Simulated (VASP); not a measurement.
# LiPb (R-3m) in VASP: notebook

Runs on LiPb. Level: PBEsol. Tasks: single point.

Program: VASP 6.6.1. These are calculated values, not measurements. Logs are shortened: lines on timing, memory, paths and dates and some standing lists are left out, and cuts for length are marked.

**1. The cell of the first run**

Symmetry: R-3m, No. 166, trigonal system. The conventional cell has a = 4.907 Å, b = 4.907 Å, c = 6.393 Å, α = 90.00°, β = 90.00°, γ = 120.00°. Within 4.0 Å of Li (site symmetry -3m) lie 8 Pb at 3.03 to 3.20 Å and 6 Li at 3.54 Å. Pb (site symmetry -3m) has 8 Li at 3.03 to 3.20 Å and 6 Pb at 3.54 Å within 4.0 Å.

**2. Single point, PBEsol**

Input file INCAR:

```
ALGO = Fast
EDIFF = 1E-6
ENCUT = 520
GGA = PS
ISIF = 2
ISMEAR = 0
LASPH = T
LCHARG = F
LREAL = F
LWAVE = F
NBANDS = 16
NELM = 60
PREC = Accurate
SIGMA = 0.15
```

Input file KPOINTS:

```
k-points
0
Gamma
  18 18 18
```

Input file POSCAR:

```
LiPb
1.0
    2.4532755034      1.4163992723      2.1308650759
   -2.4532755034      1.4163992723      2.1308650759
    0.0000000000     -2.8327985446      2.1308650759
Li Pb
1 1
Direct
    0.5000000000      0.5000000000      0.5000000000
    0.0000000000      0.0000000000      0.0000000000
```

Potentials or basis: VASP PAW PBE potentials, release 64 (Li_sv, Pb_d).

On the command line:

```console
> cat potpaw_PBE.64/Li_sv/POTCAR potpaw_PBE.64/Pb_d/POTCAR > POTCAR
> mpirun -np 1 vasp_std > vasp.out
```

OUTCAR:

```text
EDIFF = 1E-6
   ENCUT = 520
   GGA = PS
   ISIF = 2
   ISMEAR = 0
   LASPH = T
   LREAL = F
   NELM = 60
   PREC = Accurate

 ion  position               nearest neighbor table
   1  0.500  0.500  0.500-   2 3.03   2 3.03   2 3.03   2 3.03   2 3.03   2 3.03   2 3.20   2 3.20

   2  0.000  0.000  0.000-   1 3.03   1 3.03   1 3.03   1 3.03   1 3.03   1 3.03   1 3.20   1 3.20

  LATTYP: Found a trigonal (rhomboedric) cell.
 ALAT       =     3.5447614258
 COS(alpha) =     0.0420372585

  Lattice vectors:

 A1 = (   2.4532755034,   1.4163992723,   2.1308650759)
 A2 = (  -2.4532755034,   1.4163992723,   2.1308650759)
 A3 = (   0.0000000000,  -2.8327985446,   2.1308650759)

Analysis of symmetry for initial positions (statically):
=====================================================================
 Subroutine PRICEL returns:
 Original cell was already a primitive cell.

 Routine SETGRP: Setting up the symmetry group for a
 trigonal (rhombohedral) supercell.

 Subroutine GETGRP returns: Found 12 space group operations
 (whereof 12 operations were pure point group operations)
 out of a pool of 12 trial point group operations.

The static configuration has the point symmetry D_3d.

Analysis of symmetry for dynamics (positions and initial velocities):
=====================================================================
 Subroutine PRICEL returns:
 Original cell was already a primitive cell.

 Routine SETGRP: Setting up the symmetry group for a
 trigonal (rhombohedral) supercell.

 Subroutine GETGRP returns: Found 12 space group operations
 (whereof 12 operations were pure point group operations)
 out of a pool of 12 trial point group operations.

The dynamic configuration has the point symmetry D_3d.

 Subroutine INISYM returns: Found 12 space group operations
 (whereof 12 operations are pure point group operations),
 and found     1 'primitive' translations

----------------------------------------------------------------------------------------

                                     Primitive cell

  volume of cell :      44.4262

  direct lattice vectors                    reciprocal lattice vectors
     2.453275503  1.416399272  2.130865076     0.203809152  0.117669269  0.156430990
    -2.453275503  1.416399272  2.130865076    -0.203809152  0.117669269  0.156430990
     0.000000000 -2.832798545  2.130865076     0.000000000 -0.235338538  0.156430990

  length of vectors
[... 81 lines left out ...]
   NELM   =     60;   NELMIN=  2; NELMDL= -5     # of ELM steps
   EDIFF  = 0.1E-05   stopping-criterion for ELM
   LREAL  =      F    real-space projection
   EDIFFG = 0.1E-04   stopping-criterion for IOM
   NSW    =      0    number of steps for IOM
   IBRION =     -1    ionic relax: 0-MD 1-quasi-New 2-CG
   NFREE  =      0    steps in history (QN), initial steepest desc. (CG)
   ISIF   =      2    stress and relaxation
   ISYM   =      2    0-nonsym 1-usesym 2-fastsym
   POTIM  = 0.5000    time-step for ionic-motion
   TEBEG  =    0.0;   TEEND  =   0.0 temperature during run
   PSTRESS=    0.0 pullay stress
   NELECT =      17.0000    total number of electrons
   NUPDOWN=      -1.0000    fix difference up-down
   EMIN   =  10.00;   EMAX   =-10.00  energy-range for DOS
   EFERMI =   0.00;   METHOD = LEGACY
   ISMEAR =     0;   SIGMA  =   0.15  broadening in eV -4-tet -1-fermi 0-gaus
   EFERMI_NEDOS =   21; number of points for ismear=-14 and -15
   IALGO  =     68    algorithm
   IMIX   =      4    mixing-type and parameters
     AMIX     =   0.40;   BMIX     =  1.00
     AMIX_MAG =   1.60;   BMIX_MAG =  1.00
  volume/ion in A,a.u.               =      22.21       149.90
  Fermi-wavevector in a.u.,A,eV,Ry     =   1.188533  2.246002 19.219749  1.412612
  Thomas-Fermi vector in A             =   2.324661
   LORBIT       =      0    0 simple, 1 ext, 2 COOP (PROOUT), +10 PAW based schemes
   GGA     = PS    functional components
   LHFCALC =     F    Hartree Fock is set to
   AEXX    =    0.0000 exact exchange contribution
   IVDW    =     0    specifies the selected vdW correction
   LEPSILON=     F    determine dielectric tensor
   LRPA    =     F    only Hartree local field effects (RPA)
 non-spin polarized calculation
 RMM-DIIS sequential band-by-band and
 Gauss-broadening in eV      SIGMA  =   0.15
  energy-cutoff  :      520.00
  volume of cell :       44.43
 maximum number of plane-waves:      1226
   NGX = 13   NGY = 13   NGZ = 13

 number of electron      17.0000022 magnetization

 Free energy of the ion-electron system (eV)
  ---------------------------------------------------
  ext. energy  EPLUGINS =         0.00000000
  ---------------------------------------------------
  free energy    TOTEN  =        -6.54532821 eV

  energy without entropy =       -6.53795549  energy(sigma->0) =       -6.54164185

 E-fermi :   5.3800     XC(G=0):  -9.5555

 val. band max:        5.3769064518   @ k =  -0.2222  -0.2778   0.1111
 cond. band min:       5.3814740320   @ k =  -0.3333   0.4444   0.3333
 fundamental gap:      0.0045675802
 Fermi energy:         5.3799526386

 k-point     1 :       0.0000    0.0000    0.0000
  band No.  band energies     occupation
      1     -40.6013      2.00000
      2     -11.4274      2.00000
      3     -11.4274      2.00000
      4     -11.1889      2.00000
      5     -11.1889      2.00000
      6     -11.1816      2.00000
[... 433 lines left out ...]
      3     -11.3363      2.00000
      4     -11.2219      2.00000
      5     -11.2161      2.00000
      6     -11.1858      2.00000
[... 8 lines left out ...]
     15      15.8660      0.00000
     16      16.9655      0.00000

 [... further k-points ...]

------------------------ aborting loop because EDIFF is reached ----------------------------------------

  FORCE on cell =-STRESS in cart. coord.  units (eV):
  Direction    XX          YY          ZZ          XY          YZ          ZX
  --------------------------------------------------------------------------------------
  -------------------------------------------------------------------------------------
  Total       -0.0888520     -0.0888520     -0.5823925      0.0000000     -0.0000000      0.0000000
  in kB       -3.2043403     -3.2043403    -21.0032819      0.0000000     -0.0000000      0.0000000
  external PRESSURE =      -9.1373208 kB  Pullay stress =       0.0000000 kB

 VOLUME and BASIS-vectors are now :
 -----------------------------------------------------------------------------
  energy-cutoff  :      520.00
  volume of cell :       44.43
      direct lattice vectors                 reciprocal lattice vectors
     2.453275503  1.416399272  2.130865076     0.203809152  0.117669269  0.156430990
    -2.453275503  1.416399272  2.130865076    -0.203809152  0.117669269  0.156430990
     0.000000000 -2.832798545  2.130865076     0.000000000 -0.235338538  0.156430990

 POSITION                                       TOTAL-FORCE (eV/Angst)
 -----------------------------------------------------------------------------------
      0.00000      0.00000      3.19630         0.000000     -0.000000      0.000000
      0.00000      0.00000      0.00000        -0.000000      0.000000     -0.000000
 -----------------------------------------------------------------------------------
    total drift:                               -0.000000     -0.000000      0.000000

  FREE ENERGIE OF THE ION-ELECTRON SYSTEM (eV)
  ---------------------------------------------------
  free  energy   TOTEN  =        -6.5453282128 eV

  energy  without entropy=       -6.5379554872  energy(sigma->0) =       -6.54164185
```

It took 4.1 min on 1 thread of Intel Xeon Platinum 8488C (Sapphire Rapids), shared host; peak memory 0.46 GiB.

What came out:

| Property | Result |
| --- | --- |
| Free energy | -6.5453 eV |
| Band gap on the k mesh | zero (an odd number of electrons rules out a gap without spin polarisation) |

Caveat: the cutoff is under 1.25 times the usual one of these potentials, so pressure, stress and relaxed cells hold a basis-set (Pulay) error; the PAW data sets were made with another functional, which shifts forces and pressure a little; spin-orbit coupling is left out, which moves the levels of the heavy elements.

**3. Single point, PBEsol**

INCAR: that of step 2 with these lines changed.

```diff
@@ -11,3 +11,3 @@
 NBANDS = 16
-NELM = 60
+NELM = 80
 PREC = Accurate
```

KPOINTS is that of step 2.

Input file POSCAR:

```
LiPb
1.0
    2.6860417556      1.5507869306      1.7775551208
   -2.6860417556      1.5507869306      1.7775551208
    0.0000000000     -3.1015738613      1.7775551208
Li Pb
1 1
Direct
    0.5000000000      0.5000000000      0.5000000000
    0.0000000000      0.0000000000      0.0000000000
```

Potentials or basis: VASP PAW PBE potentials, release 64 (Li_sv, Pb_d).

On the command line:

```console
> cat potpaw_PBE.64/Li_sv/POTCAR potpaw_PBE.64/Pb_d/POTCAR > POTCAR
> mpirun -np 1 vasp_std > vasp.out
```

OUTCAR:

```text
EDIFF = 1E-6
   ENCUT = 520
   GGA = PS
   ISIF = 2
   ISMEAR = 0
   LASPH = T
   LREAL = F
   NELM = 80
   PREC = Accurate

 ion  position               nearest neighbor table
   1  0.500  0.500  0.500-   2 2.67   2 2.67   2 3.23   2 3.23   2 3.23   2 3.23   2 3.23   2 3.23

   2  0.000  0.000  0.000-   1 2.67   1 2.67   1 3.23   1 3.23   1 3.23   1 3.23   1 3.23   1 3.23

  LATTYP: Found a trigonal (rhomboedric) cell.
 ALAT       =     3.5748374263
 COS(alpha) =    -0.1291273389

[... 647 lines left out ...]

  FORCE on cell =-STRESS in cart. coord.  units (eV):
  Direction    XX          YY          ZZ          XY          YZ          ZX
  --------------------------------------------------------------------------------------
  -------------------------------------------------------------------------------------
  Total       -1.0437049     -1.0437049      2.3083536     -0.0000000     -0.0000000      0.0000000
  in kB      -37.6399555    -37.6399555     83.2479795     -0.0000000     -0.0000000      0.0000000
  external PRESSURE =       2.6560228 kB  Pullay stress =       0.0000000 kB

 VOLUME and BASIS-vectors are now :
 -----------------------------------------------------------------------------
  energy-cutoff  :      520.00
  volume of cell :       44.43
      direct lattice vectors                 reciprocal lattice vectors
     2.686041756  1.550786931  1.777555121     0.186147516  0.107472318  0.187523486
    -2.686041756  1.550786931  1.777555121    -0.186147516  0.107472318  0.187523486
     0.000000000 -3.101573861  1.777555121     0.000000000 -0.214944637  0.187523486

 POSITION                                       TOTAL-FORCE (eV/Angst)
 -----------------------------------------------------------------------------------
      0.00000     -0.00000      2.66633         0.000000     -0.000000      0.000000
      0.00000      0.00000      0.00000         0.000000      0.000000     -0.000000
 -----------------------------------------------------------------------------------
    total drift:                               -0.000000     -0.000000      0.000000

  FREE ENERGIE OF THE ION-ELECTRON SYSTEM (eV)
  ---------------------------------------------------
  free  energy   TOTEN  =        -6.3617936874 eV

  energy  without entropy=       -6.3541800856  energy(sigma->0) =       -6.35798689
```

OSZICAR:

```text
N       E                     dE             d eps       ncg     rms          rms(c)
DAV:   1     0.132613290760E+03    0.13261E+03   -0.77611E+03 18608   0.114E+03
DAV:   2     0.277018856346E+01   -0.12984E+03   -0.12486E+03 20400   0.308E+02
DAV:   3    -0.619948817233E+01   -0.89697E+01   -0.88603E+01 34304   0.730E+01
DAV:   4    -0.641967776618E+01   -0.22019E+00   -0.21920E+00 22424   0.885E+00
DAV:   5    -0.642787507664E+01   -0.81973E-02   -0.81935E-02 30072   0.173E+00    0.130E+00
RMM:   6    -0.637477265733E+01    0.53102E-01   -0.57313E-02 23084   0.302E+00    0.642E-01
RMM:   7    -0.636199677033E+01    0.12776E-01   -0.33692E-02 23229   0.177E+00    0.172E-01
RMM:   8    -0.636155271179E+01    0.44406E-03   -0.65248E-03 30440   0.979E-01    0.245E-02
RMM:   9    -0.636173873827E+01   -0.18603E-03   -0.18907E-03 32753   0.384E-01    0.281E-02
RMM:  10    -0.636176664660E+01   -0.27908E-04   -0.48408E-04 30640   0.299E-01    0.161E-02
RMM:  11    -0.636178232266E+01   -0.15676E-04   -0.23482E-04 32323   0.150E-01    0.971E-03
RMM:  12    -0.636178717342E+01   -0.48508E-05   -0.88711E-05 32017   0.110E-01    0.345E-03
RMM:  13    -0.636179138363E+01   -0.42102E-05   -0.39892E-05 32566   0.542E-02    0.308E-03
RMM:  14    -0.636179292637E+01   -0.15427E-05   -0.15174E-05 31055   0.319E-02    0.245E-03
RMM:  15    -0.636179368738E+01   -0.76101E-06   -0.75007E-06 28574   0.202E-02
   1 F= -.63617937E+01 E0= -.63579869E+01  d E =-.761360E-02
```

It took 4.4 min on 1 thread of Intel Xeon Platinum 8488C (Sapphire Rapids), shared host; peak memory 0.46 GiB.

What came out:

```
Free energy            : -6.3618 eV
Band gap on the k mesh : zero (an odd number of electrons rules out a gap without spin polarisation)
```

Levels at points of the mesh, in eV from the Fermi level:
```
           k point  band 5  band 6  band 7  band 8  band 9  band 10  band 11  band 12  band 13  band 14
(0.00, 0.00, 0.00)  -16.56  -16.56  -10.40    1.44    3.08     3.08     5.66     6.78     6.78    10.13
(0.50, 0.00, 0.00)  -16.58  -16.57   -8.93   -3.79    3.98     4.48     5.13     6.91     8.53     9.36
(0.50, 0.50, 0.00)  -16.62  -16.46   -7.36   -3.13   -2.07     2.69     5.31     7.39     8.79     9.54
(0.50, 0.50, 0.50)  -16.46  -16.46   -6.08   -0.93   -0.93     0.33     2.15     2.15     4.60     7.10
```

Caveat: the cutoff is under 1.25 times the usual one of these potentials, so pressure, stress and relaxed cells hold a basis-set (Pulay) error; the PAW data sets were made with another functional, which shifts forces and pressure a little; spin-orbit coupling is left out, which moves the levels of the heavy elements.

(Continued in part 2 of 2.)
